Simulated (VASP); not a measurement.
# LiSi15C16 (a cell with a defect) in VASP: a series of runs

LiSi15C16 (a cell with a defect) is run at these levels: PBE; tasks: single point.

Everything below comes from runs of VASP 6.6.1. Logs are shortened: lines on timing, memory, paths and dates and some standing lists are left out, and cuts for length are marked.

## (1) The cell of the first run

The cell holds a defect, 32 atoms: a = 6.188 Å, b = 6.188 Å, c = 10.129 Å, α = 90.00°, β = 90.00°, γ = 120.00°.

## (2) Single point, PBE

INCAR

```
SYSTEM = LiSi15C16
  ALGO = Normal
  EDIFF = 1E-6
  ENCUT = 650
  GGA = PE
  GGA_COMPAT = .False.
  ISIF = 2
  ISMEAR = -1
  LASPH = .True.
  LCHARG = .False.
  LREAL = Auto
  LWAVE = .False.
  NBANDS = 86
  NELECT = 126.0
  NELM = 120
  PREC = Accurate
  SIGMA = 0.01
```

KPOINTS

```
Automatic mesh
0
Gamma
  1 1 1
  0.25 0.25 0.25
```

POSCAR

```
LiSi15C16
1.0
    6.1879230256      0.0000000581      0.0000000000
   -3.0939615631      5.3588985078      0.0000000000
    0.0000000000      0.0000000000     10.1287833594
Si Li C
15 1 16
Direct
    0.3343661203      0.1647753866      0.9373752066
   -0.0004640790     -0.0025295725      0.6915024540
   -0.0010240168      0.0010591645      0.1874558023
    0.3338710199      0.6637450661      0.9372861757
    0.1762521032      0.8443099542      0.4285335102
   -0.0042255489      0.5040239003      0.6933084664
   -0.0003350567      0.4980499287      0.1899287633
    0.8348341630      0.1651055345      0.9372957795
    0.6493713024      0.3218682932      0.4292480002
    0.4992992852     -0.0017424111      0.6868957205
    0.4994335868     -0.0014722547      0.1826470412
    0.8351385965      0.6656954502      0.9432205864
    0.6603692238      0.8297916222      0.4311835009
    0.5020303145      0.4997571025      0.6907032333
    0.4974644757      0.4983704231      0.1870109011
    0.1532744522      0.3371228936      0.4539086426
    0.3347547288      0.1646841325      0.7491323985
    0.1662966608      0.3318228983      0.2424773519
   -0.0276835818     -0.0537165476      0.5070122128
    0.0013628396      0.0004374377      0.0000279120
    0.3329961178      0.6646329387      0.7480304908
    0.1663527840      0.8348169525      0.2457603050
   -0.0407337022      0.5363510111      0.5094884697
    0.0012971577      0.4971822093      0.0013879048
    0.8343672520      0.1661515498      0.7475663975
    0.6633768892      0.3311716890      0.2464546822
    0.5000273791     -0.0017903121      0.5003087082
    0.5002404395     -0.0021304635     -0.0026281207
    0.8330708707      0.6669510523      0.7589276554
    0.6636205917      0.8327929359      0.2466847793
    0.5385068188      0.5191420811      0.5068671981
    0.4993818962      0.4976850695     -0.0002799889
```

Potentials or basis: VASP PAW PBE potentials, release 64 (Si, Li_sv, C).

Run with:

```bash
$ cat potpaw_PBE.64/Si/POTCAR potpaw_PBE.64/Li_sv/POTCAR potpaw_PBE.64/C/POTCAR > POTCAR
$ mpirun -np 1 vasp_std > vasp.out
```

OUTCAR:

```text
SYSTEM = LiSi15C16
   EDIFF = 1E-6
   ENCUT = 650
   GGA = PE
   ISIF = 2
   ISMEAR = -1
   LASPH = .True.
   LREAL = Auto
   NELECT = 126.0
   NELM = 120
   PREC = Accurate

 ion  position               nearest neighbor table
   1  0.334  0.165  0.937-  28 1.88  32 1.89  20 1.89  17 1.91  11 3.05   2 3.07  14 3.08   4 3.09
                            12 3.09   8 3.09   8 3.10  15 3.10  10 3.10   4 3.10  12 3.10   3 3.11
   2  1.000  0.997  0.692-  25 1.88  19 1.89  17 1.89  29 1.90   6 3.04   8 3.06   1 3.07  14 3.08
                            10 3.09  10 3.10  12 3.11  14 3.11   6 3.15
   3  0.999  0.001  0.187-  18 1.86  22 1.88  30 1.89  20 1.90   5 3.03  12 3.06  13 3.06   7 3.07
                            15 3.08  11 3.08   8 3.08  11 3.11   1 3.11  15 3.11   7 3.11
   4  0.334  0.664  0.937-  32 1.89  28 1.89  24 1.90  21 1.92   6 3.06  11 3.07  14 3.07  15 3.08
                             8 3.09   1 3.09  12 3.09  12 3.10   1 3.10   8 3.10  10 3.11   7 3.12
   5  0.176  0.844  0.429-  19 1.85  22 1.85  27 1.88  23 1.88   9 2.94   3 3.03  11 3.03  13 3.04
                             7 3.05  10 3.14  13 3.15
   6  0.996  0.504  0.693-  29 1.87  21 1.89  25 1.89  23 1.90   2 3.04  14 3.04  12 3.06   4 3.06
                             8 3.07  10 3.09  10 3.10  14 3.15   2 3.15
   7  1.000  0.498  0.190-  18 1.86  26 1.89  22 1.89  24 1.91   5 3.05   9 3.07  12 3.07   3 3.07
                            15 3.08  11 3.09  11 3.10  15 3.11   3 3.11   8 3.12   4 3.12
   8  0.835  0.165  0.937-  20 1.89  28 1.89  24 1.89  25 1.92   2 3.06  11 3.07   6 3.07   3 3.08
                             4 3.09  12 3.09   1 3.09   1 3.10  12 3.10   4 3.10  10 3.11   7 3.12
   9  0.649  0.322  0.429-  31 1.85  26 1.85  27 1.88  23 1.89   5 2.94  15 3.02  11 3.04   7 3.07
                            13 3.08  13 3.11  10 3.13
  10  0.499  0.998  0.687-  17 1.88  27 1.89  21 1.89  25 1.90   6 3.09   2 3.09  14 3.09  14 3.10
                             1 3.10   2 3.10   6 3.10   4 3.11   8 3.11   9 3.13  13 3.13   5 3.14
  11  0.499  0.999  0.183-  28 1.88  30 1.88  22 1.90  26 1.90   5 3.03   9 3.04   1 3.05   4 3.07
                             8 3.07  13 3.08   3 3.08  15 3.09   7 3.09   7 3.10  15 3.10   3 3.11
  12  0.835  0.666  0.943-  29 1.87  20 1.88  24 1.89  32 1.89   3 3.06  15 3.06   6 3.06   7 3.07
                             1 3.09   8 3.09   4 3.09   4 3.10   8 3.10   1 3.10   2 3.11  14 3.12
  13  0.660  0.830  0.431-  31 1.84  19 1.86  30 1.87  27 1.90   5 3.04  15 3.04   3 3.06  11 3.08
                             9 3.08   9 3.11  10 3.13   5 3.15
  14  0.502  0.500  0.691-  31 1.87  21 1.88  17 1.89  29 1.90   6 3.04   4 3.07   1 3.08   2 3.08
                            10 3.09  10 3.10   2 3.11  12 3.12   6 3.15
  15  0.497  0.498  0.187-  18 1.86  26 1.88  30 1.89  32 1.90   9 3.02  13 3.04  12 3.06   7 3.08
                             3 3.08   4 3.08  11 3.09   1 3.10  11 3.10   3 3.11   7 3.11
  16  0.153  0.337  0.454-  31 2.13  18 2.14  19 2.16  23 2.18
  17  0.335  0.165  0.749-  10 1.88   2 1.89  14 1.89   1 1.91
  18  0.166  0.332  0.242-   3 1.86   7 1.86  15 1.86  16 2.14
  19  0.972  0.946  0.507-   5 1.85  13 1.86   2 1.89  16 2.16
  20  0.001  0.000  0.000-  12 1.88   8 1.89   1 1.89   3 1.90
  21  0.333  0.665  0.748-  14 1.88   6 1.89  10 1.89   4 1.92
[... 9 lines left out ...]
  31  0.539  0.519  0.507-  13 1.84   9 1.85  14 1.87  16 2.13
  32  0.499  0.498  1.000-   4 1.89  12 1.89   1 1.89  15 1.90

  LATTYP: Found a hexagonal cell.
 ALAT       =     6.1879230256
 C/A-ratio  =     1.6368631797
[... 196 lines left out ...]
  Fermi-wavevector in a.u.,A,eV,Ry     =   1.180699  2.231197 18.967196  1.394050
  Thomas-Fermi vector in A             =   2.316986
   LORBIT       =      0    0 simple, 1 ext, 2 COOP (PROOUT), +10 PAW based schemes
   GGA     = PE    functional components
   LHFCALC =     F    Hartree Fock is set to
   AEXX    =    0.0000 exact exchange contribution
   IVDW    =     0    specifies the selected vdW correction
   LEPSILON=     F    determine dielectric tensor
   LRPA    =     F    only Hartree local field effects (RPA)
 non-spin polarized calculation
  energy-cutoff  :      650.00
  volume of cell :      335.88
 maximum number of plane-waves:     12636
 NGX is ok and might be reduce to    54
   NGX = 25   NGY = 25   NGZ = 43

 number of electron     126.0000001 magnetization

 Free energy of the ion-electron system (eV)
  ---------------------------------------------------
  ext. energy  EPLUGINS =         0.00000000
  ---------------------------------------------------
  free energy    TOTEN  =      -245.11340970 eV

  energy without entropy =     -245.11340970  energy(sigma->0) =     -245.11340970

 E-fermi :   7.5411     XC(G=0): -11.1426

 val. band max:        7.2628799512   @ k =  -0.2500   0.5000   0.2500
 cond. band min:       7.7666112284   @ k =  -0.2500  -0.2500   0.2500
 fundamental gap:      0.5037312771
 Fermi energy:         7.5410555150

 k-point     1 :       0.2500    0.2500    0.2500
  band No.  band energies     occupation
      1     -37.3047      2.00000
      2      -6.9226      2.00000
      3      -6.3654      2.00000
      4      -6.0471      2.00000
      5      -5.6967      2.00000
      6      -5.4478      2.00000
[... 457 lines left out ...]
     74      13.0088      0.00000
     75      13.2247      0.00000
 [bands above 75 left out]

------------------------ aborting loop because EDIFF is reached ----------------------------------------

  FORCE on cell =-STRESS in cart. coord.  units (eV):
  Direction    XX          YY          ZZ          XY          YZ          ZX
  --------------------------------------------------------------------------------------
  -------------------------------------------------------------------------------------
  Total      -10.6996019    -11.3658063      0.3907725     -0.7122606      0.3490974     -0.9894837
  in kB      -51.0388032    -54.2167040      1.8640470     -3.3975964      1.6652503     -4.7199948
  external PRESSURE =     -34.4638201 kB  Pullay stress =       0.0000000 kB

 VOLUME and BASIS-vectors are now :
 -----------------------------------------------------------------------------
  energy-cutoff  :      650.00
  volume of cell :      335.88
      direct lattice vectors                 reciprocal lattice vectors
     6.187923026  0.000000058  0.000000000     0.161605112  0.093302757  0.000000000
    -3.093961563  5.358898508  0.000000000    -0.000000002  0.186605511  0.000000000
     0.000000000  0.000000000 10.128783359     0.000000000  0.000000000  0.098728541

 POSITION                                       TOTAL-FORCE (eV/Angst)
 -----------------------------------------------------------------------------------
      1.55922      0.88301      9.49447        -0.089132      0.056897      0.032138
      3.09892      5.34534      7.00408         0.104159     -0.175320      0.001440
      6.17831      0.00568      1.89870        -0.044476      0.018233      0.047388
      0.01237      3.55694      9.49357        -0.121157      0.017906      0.041752
     -1.52163      4.52457      4.34052        -0.055216     -0.393513      0.081562
      4.60235      2.70101      7.02237         0.108793     -0.112058     -0.209183
[... 24 lines left out ...]
      1.72603      2.78203      5.13395         0.195285     -0.189355      0.008712
      1.55032      2.66704     10.12595         0.052419     -0.010447      0.013730
 -----------------------------------------------------------------------------------
    total drift:                                0.010306     -0.017593      0.001360

  FREE ENERGIE OF THE ION-ELECTRON SYSTEM (eV)
  ---------------------------------------------------
  free  energy   TOTEN  =      -245.1134096972 eV

  energy  without entropy=     -245.1134096971  energy(sigma->0) =     -245.11340970
```

Wall time 11 min (1 thread of Intel Xeon 8481C, shared host); peak memory 0.6 GiB.

What came out:

| Item | Value |
| --- | --- |
| Free energy | -245.1134 eV |
| Largest force | 0.579 eV/Å |

Forces in eV/Å, atoms in the order of the input:
```
Si  -0.089  0.057  0.032
Si   0.104 -0.175  0.001
Si  -0.044  0.018  0.047
Si  -0.121  0.018  0.042
Si  -0.055 -0.394  0.082
Si   0.109 -0.112 -0.209
Si   0.011  0.015 -0.119
Si  -0.101  0.081  0.000
Si   0.386  0.250  0.087
Si   0.117  0.015  0.006
Si  -0.122  0.056 -0.015
Si  -0.115 -0.049  0.003
Si  -0.324  0.347 -0.332
Si   0.048 -0.065  0.236
Si  -0.128 -0.004  0.021
Li  -0.184 -0.005 -0.009
C   -0.159  0.084 -0.089
C    0.007  0.069  0.035
C    0.249  0.018  0.201
C    0.048 -0.021  0.020
C   -0.144  0.064  0.027
C    0.170 -0.089  0.014
C    0.205  0.054 -0.113
C    0.016  0.013 -0.062
C   -0.190  0.096  0.049
C    0.083 -0.087 -0.042
C   -0.026 -0.069  0.026
C    0.092 -0.006 -0.035
C   -0.275  0.094 -0.008
C    0.184 -0.075  0.082
C    0.195 -0.189  0.009
C    0.052 -0.010  0.014
```

Levels at points of the mesh, in eV from the Fermi level:
| k point | band 61 | band 62 | band 63 | band 64 | band 65 | band 66 |
| --- | --- | --- | --- | --- | --- | --- |
| (0.25, 0.25, 0.25) | -1.00 | -0.72 | -0.42 | 0.24 | 0.66 | 3.77 |

Caveat: the k points lie up to 0.59 Å⁻¹ apart; the cell carries a net charge on a neutralising background, which shifts energy and pressure; the cell is charged against a uniform background, so pressure and absolute levels hang on convention.

## (3) Single point, PBE, collinear spin

INCAR

```
SYSTEM = LiSi15C16
PREC     = Accurate       ! precision mode
ENCUT    = 650            ! plane-wave cutoff, eV
EDIFF    = 1E-6           ! SCF threshold, eV
ISMEAR   = -1             ! smearing method
SIGMA    = 0.01           ! smearing width, eV
LREAL    = Auto         
LASPH    = .True.         ! aspherical terms in the spheres
NELM     = 200            ! most SCF steps
ALGO     = Normal         ! electronic algorithm
ISIF     = 2              ! what is computed and relaxed
LWAVE    = .False.        ! write WAVECAR
LCHARG   = .False.        ! write CHGCAR
ISPIN    = 2              ! spin polarisation
MAGMOM   = 0 0 0 0 0 0 0 0 0 0 0 0 0 0 0 0.02 0 0 0.11 0 0 0 0.36 0 0 0 0.01 0 0.02 0 0.12 0 ! initial moments
LORBIT   = 11             ! projections on sites
NUPDOWN  = 1.0            ! fixed moment
GGA      = PE             ! functional
NELECT   = 129.0        
NBANDS   = 90             ! bands
GGA_COMPAT= .False.
```

KPOINTS

```
Automatic mesh
0
Gamma
  1 1 1
  0 0 0
```

POSCAR

```
LiSi15C16
1.0
    6.1879230256      0.0000000581      0.0000000000
   -3.0939615631      5.3588985078      0.0000000000
    0.0000000000      0.0000000000     10.1287833594
Si Li C
15 1 16
Direct
    0.3343244436      0.1661289039      0.9370240432
    0.0014655859     -0.0027378799      0.6828576444
    0.0017944309      0.0095378633      0.1888920427
    0.3336238824      0.6645677911      0.9372210784
    0.1647753867      0.8410274745      0.4388224668
   -0.0008853459      0.4997327648      0.6858091882
    0.0009204066      0.5000745965      0.1895421228
    0.8360349428      0.1669100872      0.9372332650
    0.6585228143      0.3348998959      0.4385969351
    0.5006675475     -0.0015622169      0.6861212527
    0.4993095859      0.0010873340      0.1896578287
    0.8341723321      0.6664738303      0.9364025738
    0.6706672247      0.8295643886      0.4413482314
    0.5009327945      0.4972432998      0.6828817233
    0.4914379461      0.4988146399      0.1891566882
    0.1632626596      0.3342409330      0.4314821554
    0.3353094902      0.1637998801      0.7509271620
    0.1631773599      0.3378812111      0.2378988535
   -0.0051082048     -0.0107034676      0.5041773107
   -0.0003181681     -0.0018676824     -0.0002246612
    0.3345196183      0.6638062710      0.7499897261
    0.1645454165      0.8377131021      0.2496846391
   -0.0159475472      0.5158901231      0.5045488991
   -0.0012795513      0.5021081247     -0.0000527971
    0.8353229978      0.1641803011      0.7499975742
    0.6635040775      0.3362074386      0.2497039023
    0.5007231475     -0.0007250743      0.5009806765
    0.5006994226     -0.0001983231      0.0011659775
    0.8337576040      0.6646580204      0.7535484485
    0.6652548863      0.8353852098      0.2498592223
    0.5102939780      0.5053858933      0.5041508907
    0.5026376520      0.5009778303     -0.0001867046
```

Potentials or basis: VASP PAW PBE potentials, release 64 (Si, Li_sv, C).

Run with:

```bash
$ cat potpaw_PBE.64/Si/POTCAR potpaw_PBE.64/Li_sv/POTCAR potpaw_PBE.64/C/POTCAR > POTCAR
$ mpirun -np 1 vasp_gam > vasp.out
```

Run time: 3.1 min. Hardware: 1 thread of Intel Xeon 8481C, shared host; peak memory 0.69 GiB.

It converged, with:

```
Free energy                                           : -197.2291 eV
Largest force                                         : 2.060 eV/Å
Net moment                                            : 1.00 μB per cell
Site moments                                          : Si -0.00, -0.01, +0.00 (each value once); Li +0.01; C -0.00, +0.00, +0.10, +0.31, +0.01, +0.02, +0.11 (each value once) μB
Valence electrons inside the program's atomic spheres : Si 1.67, 1.68, 1.71 (each value once); Li 2.18; C 2.58, 2.60, 2.52, 2.57 (each value once)
```

Forces in eV/Å, atoms in the order of the input:
```
Si  -0.122  0.078  0.505
Si  -0.038 -0.291  0.399
Si  -0.174  0.356  0.530
Si  -0.108  0.044  0.552
Si   0.060 -0.261  0.056
Si  -0.203  0.120  0.482
Si   0.205 -0.107  0.323
Si  -0.116  0.062  0.538
Si   0.285  0.099  0.092
Si   0.100 -0.041  0.586
Si  -0.098  0.073  0.520
Si  -0.108  0.032  0.399
Si   0.212 -0.100  0.165
Si   0.273  0.217  0.411
Si  -0.410 -0.013  0.464
Li   0.374 -0.179  0.203
C   -0.074  0.031 -0.516
C    0.192 -0.138 -2.046
C   -0.445 -1.225  0.047
C    0.081  0.032 -0.398
C   -0.190  0.043 -0.503
C    0.296 -0.010 -0.113
C   -1.115  0.617  0.237
C    0.107 -0.069 -0.409
C   -0.131  0.163 -0.500
C    0.115 -0.289 -0.120
C   -0.021  0.000 -0.787
C    0.120 -0.064 -0.437
C   -0.076  0.054 -0.316
C    0.146 -0.088 -0.025
C    0.852  0.941  0.046
C    0.010 -0.089 -0.384
```

Caveat: the k points lie up to 1.17 Å⁻¹ apart, too coarse for converged energies, forces and pressures; the cell carries a net charge on a neutralising background, which shifts energy and pressure; the cell is charged against a uniform background, so pressure and absolute levels hang on convention; the total moment is fixed, so each spin has its own Fermi level and the state may be an excited one.
